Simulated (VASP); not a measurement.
# HoTe (Fm-3m) in VASP: single point with PBEsol+U

Aim: the single point of HoTe with PBEsol+U.

All numbers are computed with VASP 6.6.1; they aren't measurements. Logs are shortened: lines on timing, memory, paths and dates and some standing lists are left out, and cuts for length are marked.

### Step 1. The cell of the first run

Symmetry: Fm-3m, No. 225, cubic system. The conventional cell has a = 6.090 Å, b = 6.090 Å, c = 6.090 Å, α = 90.00°, β = 90.00°, γ = 90.00°. Within 4.0 Å of Ho (site symmetry m-3m) lie 6 Te at 3.04 Å. Within 4.0 Å of Te (site symmetry m-3m) lie 6 Ho at 3.04 Å.

### Step 2. Single point, PBEsol+U, collinear spin, ferromagnetic start

The input, INCAR:

```
SYSTEM = HoTe
PREC = Accurate
ENCUT = 520
EDIFF = 1E-7
ISMEAR = 0
SIGMA = 0.05
LREAL = .False.
LASPH = .True.
NELM = 150
ALGO = Normal
ISIF = 2
LWAVE = .False.
LCHARG = .False.
ISPIN = 2
MAGMOM = 4 0
LORBIT = 11
LMAXMIX = 6
LDAU = .True.
LDAUTYPE = 2
LDAUL = 3 -1
LDAUU = 6 0
LDAUJ = 0 0
LDAUPRINT = 1
GGA = PS
NBANDS = 24
```

The input, KPOINTS:

```
Automatic mesh
0
Gamma
  8 8 8
  0 0 0
```

The input, POSCAR:

```
HoTe
1.0
    0.0000000000      3.0450000000      3.0450000000
    3.0450000000      0.0000000000      3.0450000000
    3.0450000000      3.0450000000      0.0000000000
Ho Te
1 1
Direct
    0.0000000000      0.0000000000      0.0000000000
    0.5000000000      0.5000000000      0.5000000000
```

Potentials or basis: VASP PAW PBE potentials, release 64 (Ho, Te).

Command:

```bash
$ cat potpaw_PBE.64/Ho/POTCAR potpaw_PBE.64/Te/POTCAR > POTCAR
$ mpirun -np 1 vasp_std > vasp.out
```

OUTCAR:

```text
SYSTEM = HoTe
   PREC = Accurate
   ENCUT = 520
   EDIFF = 1E-7
   ISMEAR = 0
   LREAL = .False.
   LASPH = .True.
   NELM = 150
   ISIF = 2
   ISPIN = 2
   LORBIT = 11
   GGA = PS

 ion  position               nearest neighbor table
   1  0.000  0.000  0.000-   2 3.04   2 3.04   2 3.04   2 3.04   2 3.04   2 3.04
   2  0.500  0.500  0.500-   1 3.04   1 3.04   1 3.04   1 3.04   1 3.04   1 3.04

  LATTYP: Found a face centered cubic cell.
 ALAT       =     6.0900000000

  Lattice vectors:

 A1 = (   0.0000000000,   3.0450000000,   3.0450000000)
 A2 = (   3.0450000000,   0.0000000000,   3.0450000000)
 A3 = (   3.0450000000,   3.0450000000,   0.0000000000)

Analysis of symmetry for initial positions (statically):
=====================================================================
 Subroutine PRICEL returns:
 Original cell was already a primitive cell.

 Routine SETGRP: Setting up the symmetry group for a
 face centered cubic supercell.

 Subroutine GETGRP returns: Found 48 space group operations
[... 9 lines left out ...]

 Routine SETGRP: Setting up the symmetry group for a
 face centered cubic supercell.

 Subroutine GETGRP returns: Found 48 space group operations
 (whereof 48 operations were pure point group operations)
 out of a pool of 48 trial point group operations.

The dynamic configuration has the point symmetry O_h .

Analysis of structural, dynamic, and magnetic symmetry:
=====================================================================
 Subroutine PRICEL returns:
 Original cell was already a primitive cell.

 Routine SETGRP: Setting up the symmetry group for a
 face centered cubic supercell.

 Subroutine GETGRP returns: Found 48 space group operations
 (whereof 48 operations were pure point group operations)
 out of a pool of 48 trial point group operations.

The overall configuration has the point symmetry O_h .

 Subroutine INISYM returns: Found 48 space group operations
[... 5 lines left out ...]
                                     Primitive cell

  volume of cell :      56.4666

  direct lattice vectors                    reciprocal lattice vectors
     0.000000000  3.045000000  3.045000000    -0.164203612  0.164203612  0.164203612
     3.045000000  0.000000000  3.045000000     0.164203612 -0.164203612  0.164203612
     3.045000000  3.045000000  0.000000000     0.164203612  0.164203612 -0.164203612

  length of vectors
     4.306280297  4.306280297  4.306280297     0.284409000  0.284409000  0.284409000

  position of ions in fractional coordinates (direct lattice)
     0.000000000  0.000000000  0.000000000
     0.500000000  0.500000000  0.500000000

  ion indices of the primitive-cell ions
   primitive index   ion index
                 1           1
                 2           2

----------------------------------------------------------------------------------------

[... 92 lines left out ...]
  Thomas-Fermi vector in A             =   2.412607
   LORBIT       =     11    0 simple, 1 ext, 2 COOP (PROOUT), +10 PAW based schemes
 LDA+U is selected, type is set to LDAUTYPE =  2
   angular momentum for each species LDAUL =     3   -1
   U (eV)           for each species LDAUU =   6.0  0.0
   J (eV)           for each species LDAUJ =   0.0  0.0
   GGA     = PS    functional components
   LHFCALC =     F    Hartree Fock is set to
   AEXX    =    0.0000 exact exchange contribution
   IVDW    =     0    specifies the selected vdW correction
   LEPSILON=     F    determine dielectric tensor
   LRPA    =     F    only Hartree local field effects (RPA)
 spin polarized calculation
 Gauss-broadening in eV      SIGMA  =   0.05
  energy-cutoff  :      520.00
  volume of cell :       56.47
 maximum number of plane-waves:      1540
   NGX = 17   NGY = 17   NGZ = 17

atom =   1  type =  1  l = 3

 onsite density matrix

spin component  1

  0.9833  0.0000 -0.0021  0.0000 -0.0000  0.0000 -0.0000
  0.0000  0.9840 -0.0000 -0.0000  0.0000  0.0000 -0.0000
 -0.0021 -0.0000  0.9844 -0.0000 -0.0000  0.0000  0.0000
  0.0000 -0.0000 -0.0000  0.9817 -0.0000  0.0000  0.0000
 -0.0000  0.0000 -0.0000 -0.0000  0.9844  0.0000  0.0021
  0.0000  0.0000  0.0000  0.0000  0.0000  0.9860  0.0000
 -0.0000 -0.0000  0.0000  0.0000  0.0021  0.0000  0.9833

spin component  2

  0.5873 -0.0000  0.4542 -0.0000  0.0000 -0.0000  0.0000
 -0.0000  0.9757  0.0000  0.0000 -0.0000 -0.0000  0.0000
  0.4542  0.0000  0.3527  0.0000  0.0000 -0.0000 -0.0000
 -0.0000  0.0000  0.0000  0.9392  0.0000 -0.0000 -0.0000
  0.0000 -0.0000  0.0000  0.0000  0.3527 -0.0000 -0.4542
 -0.0000 -0.0000 -0.0000 -0.0000 -0.0000  0.0009 -0.0000
  0.0000  0.0000 -0.0000 -0.0000 -0.4542 -0.0000  0.5873

 occupancies and eigenvectors

  o =  0.0009  v =  0.0000  0.0000  0.0000  0.0000  0.0000  0.0000  0.0000 -0.6124 -0.0000  0.7906 -0.0000  0.0006 -0.0000  0.0005      0.0000  0.0000  0.0000  0.0000  0.0000  0.0000  0.0000  0.0000  0.0000  0.0000  0.0000  0.0000  0.0000  0.0000
  o =  0.0009  v =  0.0000  0.0000  0.0000  0.0000  0.0000  0.0000  0.0000  0.0005  0.0000 -0.0006  0.0000  0.7906 -0.0013  0.6124      0.0000  0.0000  0.0000  0.0000  0.0000  0.0000  0.0000  0.0000  0.0000  0.0000  0.0000  0.0000  0.0000  0.0000
  o =  0.0009  v =  0.0000  0.0000  0.0000  0.0000  0.0000  0.0000  0.0000  0.0000  0.0000 -0.0000 -0.0000 -0.0011 -1.0000 -0.0008      0.0000  0.0000  0.0000  0.0000  0.0000  0.0000  0.0000  0.0000  0.0000  0.0000  0.0000  0.0000  0.0000  0.0000
  o =  0.9392  v =  0.0000  0.0000  0.0000  0.0000  0.0000  0.0000  0.0000  0.0000 -0.0000  0.0000  1.0000  0.0006 -0.0000 -0.0008      0.0000  0.0000  0.0000  0.0000  0.0000  0.0000  0.0000  0.0000  0.0000  0.0000  0.0000  0.0000  0.0000  0.0000
  o =  0.9392  v =  0.0000  0.0000  0.0000  0.0000  0.0000  0.0000  0.0000 -0.0043  0.0000 -0.0033 -0.0010  0.6124 -0.0000 -0.7906      0.0000  0.0000  0.0000  0.0000  0.0000  0.0000  0.0000  0.0000  0.0000  0.0000  0.0000  0.0000  0.0000  0.0000
  o =  0.9392  v =  0.0000  0.0000  0.0000  0.0000  0.0000  0.0000  0.0000  0.7906 -0.0000  0.6124 -0.0001  0.0033 -0.0000 -0.0043      0.0000  0.0000  0.0000  0.0000  0.0000  0.0000  0.0000  0.0000  0.0000  0.0000  0.0000  0.0000  0.0000  0.0000
  o =  0.9757  v =  0.0000  0.0000  0.0000  0.0000  0.0000  0.0000  0.0000 -0.0000 -1.0000 -0.0000 -0.0000  0.0000 -0.0000 -0.0000      0.0000  0.0000  0.0000  0.0000  0.0000  0.0000  0.0000  0.0000  0.0000  0.0000  0.0000  0.0000  0.0000  0.0000
  o =  0.9817  v =  0.7906 -0.0000  0.6124 -0.0001  0.0017 -0.0000 -0.0022  0.0000  0.0000  0.0000  0.0000  0.0000  0.0000  0.0000      0.0000  0.0000  0.0000  0.0000  0.0000  0.0000  0.0000  0.0000  0.0000  0.0000  0.0000  0.0000  0.0000  0.0000
  o =  0.9817  v =  0.0022  0.0000  0.0017  0.0002 -0.6124 -0.0000  0.7906  0.0000  0.0000  0.0000  0.0000  0.0000  0.0000  0.0000      0.0000  0.0000  0.0000  0.0000  0.0000  0.0000  0.0000  0.0000  0.0000  0.0000  0.0000  0.0000  0.0000  0.0000
  o =  0.9817  v =  0.0001  0.0000  0.0000  1.0000  0.0001 -0.0000 -0.0002  0.0000  0.0000  0.0000  0.0000  0.0000  0.0000  0.0000      0.0000  0.0000  0.0000  0.0000  0.0000  0.0000  0.0000  0.0000  0.0000  0.0000  0.0000  0.0000  0.0000  0.0000
  o =  0.9840  v =  0.0000  1.0000 -0.0000 -0.0000  0.0000 -0.0000 -0.0000  0.0000  0.0000  0.0000  0.0000  0.0000  0.0000  0.0000      0.0000  0.0000  0.0000  0.0000  0.0000  0.0000  0.0000  0.0000  0.0000  0.0000  0.0000  0.0000  0.0000  0.0000
  o =  0.9860  v =  0.6124 -0.0000 -0.7905  0.0000  0.0064 -0.0000  0.0050  0.0000  0.0000  0.0000  0.0000  0.0000  0.0000  0.0000      0.0000  0.0000  0.0000  0.0000  0.0000  0.0000  0.0000  0.0000  0.0000  0.0000  0.0000  0.0000  0.0000  0.0000
  o =  0.9860  v = -0.0050 -0.0000  0.0064  0.0000  0.7905  0.0009  0.6124  0.0000  0.0000  0.0000  0.0000  0.0000  0.0000  0.0000      0.0000  0.0000  0.0000  0.0000  0.0000  0.0000  0.0000  0.0000  0.0000  0.0000  0.0000  0.0000  0.0000  0.0000
  o =  0.9860  v =  0.0000  0.0000 -0.0000  0.0000 -0.0007  1.0000 -0.0005  0.0000  0.0000  0.0000  0.0000  0.0000  0.0000  0.0000      0.0000  0.0000  0.0000  0.0000  0.0000  0.0000  0.0000  0.0000  0.0000  0.0000  0.0000  0.0000  0.0000  0.0000

 number of electron      27.0000022 magnetization       3.0952428

 Free energy of the ion-electron system (eV)
  ---------------------------------------------------
  ext. energy  EPLUGINS =         0.00000000
  ---------------------------------------------------
  free energy    TOTEN  =       -12.05432442 eV

  energy without entropy =      -12.05336394  energy(sigma->0) =      -12.05384418

 E-fermi :   5.5057     XC(G=0): -10.2521

 val. band max:        5.4932866999   @ k =   0.5000   0.3750   0.0000
 cond. band min:       5.5801599667   @ k =   0.1250   0.0000   0.0000
 fundamental gap:      0.0868732667
 Fermi energy:         5.5056885496

 spin component 1

 k-point     1 :       0.0000    0.0000    0.0000
  band No.  band energies     occupation
      1     -40.9664      1.00000
      2     -16.3219      1.00000
      3     -16.3219      1.00000
      4     -16.3219      1.00000
      5      -6.9117      1.00000
      6       2.3935      1.00000
[... 1289 lines left out ...]
     23      14.2514      0.00000
     24      14.4315      0.00000

 [... further k-points ...]
[... 5 lines left out ...]
  --------------------------------------------------------------------------------------
  -------------------------------------------------------------------------------------
  Total        1.8949443      1.8949443      1.8949443      0.0000000      0.0000000     -0.0000000
  in kB       53.7669196     53.7669196     53.7669196      0.0000000      0.0000000     -0.0000000
  external PRESSURE =      53.7669196 kB  Pullay stress =       0.0000000 kB

 VOLUME and BASIS-vectors are now :
 -----------------------------------------------------------------------------
  energy-cutoff  :      520.00
  volume of cell :       56.47
      direct lattice vectors                 reciprocal lattice vectors
     0.000000000  3.045000000  3.045000000    -0.164203612  0.164203612  0.164203612
     3.045000000  0.000000000  3.045000000     0.164203612 -0.164203612  0.164203612
     3.045000000  3.045000000  0.000000000     0.164203612  0.164203612 -0.164203612

 POSITION                                       TOTAL-FORCE (eV/Angst)
 -----------------------------------------------------------------------------------
      0.00000      0.00000      0.00000         0.000000      0.000000      0.000000
      3.04500      3.04500      3.04500        -0.000000     -0.000000     -0.000000
 -----------------------------------------------------------------------------------
    total drift:                                0.000000     -0.000000     -0.000000

  FREE ENERGIE OF THE ION-ELECTRON SYSTEM (eV)
  ---------------------------------------------------
  free  energy   TOTEN  =       -12.0543244162 eV

  energy  without entropy=      -12.0533639367  energy(sigma->0) =      -12.05384418

 total charge

# of ion       s       p       d       f       tot
--------------------------------------------------
    1        2.042   5.752   0.313  10.674  18.780
    2        1.341   2.192   0.023   0.000   3.556
--------------------------------------------------
tot          3.383   7.944   0.336  10.674  22.336

 magnetization (x)

# of ion       s       p       d       f       tot
--------------------------------------------------
    1        0.000  -0.026   0.005   3.089   3.070
    2       -0.001  -0.006  -0.002   0.000  -0.010
--------------------------------------------------
tot         -0.001  -0.032   0.003   3.089   3.060
```

Wall time 2.7 min (1 thread of Intel Xeon 6975P-C (Granite Rapids), shared host); peak memory 0.26 GiB.

What came out:

```
Free energy                                           : -12.0543 eV
Pressure                                              : 5.4 GPa
Net moment                                            : 3.10 μB per cell
Site moments                                          : Ho +3.07; Te -0.01 μB
Valence electrons inside the program's atomic spheres : Ho 18.78; Te 3.56
```

Eigenvalues of the final occupation matrices:
```
    site  spin  trace                         eigenvalues
site 1 f     1   6.89  0.98 0.98 0.98 0.98 0.99 0.99 0.99
site 1 f     2   3.80  0.00 0.00 0.00 0.94 0.94 0.94 0.98
```

Caveat: the magnetic or orbital state may not be the lowest; the PAW data sets were made with another functional, which shifts forces and pressure a little; spin-orbit coupling is left out, which moves the levels of the heavy elements. The state reached can hang on the start; a lower one may exist.
